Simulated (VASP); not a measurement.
A run of VASP 6.6.1 is set up as follows.

INCAR

```
PREC = Accurate
ENCUT = 520
EDIFF = 1E-6
ISMEAR = 0
SIGMA = 0.1
LREAL = False
LASPH = True
NELM = 80
ALGO = Normal
ISIF = 2
LWAVE = False
LCHARG = False
GGA = PS
NBANDS = 35
```

The input KPOINTS:

```
Automatic mesh
0
Gamma
  7 7 7
```

Contents of POSCAR:

```
IrRh3
1.0
    3.7917327711      0.0000000000      0.0000000000
    0.0000000000      3.7917327711      0.0000000000
    0.0000000000      0.0000000000      3.7917327711
Ir Rh
1 3
Direct
    0.0000000000      0.0000000000      0.0000000000
    0.0000000000      0.5000000000      0.5000000000
    0.5000000000      0.0000000000      0.5000000000
    0.5000000000      0.5000000000      0.0000000000
```

Potentials or basis: VASP PAW PBE potentials, release 64 (Ir, Rh_pv).

Command:

```sh
$ cat potpaw_PBE.64/Ir/POTCAR potpaw_PBE.64/Rh_pv/POTCAR > POTCAR
$ mpirun -np 1 vasp_std > vasp.out
```

Q: Predict the pressure.

A: 0.2 GPa.

Q: Estimate the band gap on the k mesh.

A: Zero (band 27 reaches 12.51 eV, above the bottom of band 28 at 10.72 eV).

Caveat: the PAW data sets were made with another functional, which shifts forces and pressure a little; spin-orbit coupling is left out, which moves the levels of the heavy elements.

Timing: the PBEsol single point behind this (4 atoms in its input) took 52 s of wall time on one MPI rank of Intel Xeon 8259CL. The host was shared, so the time is rough.
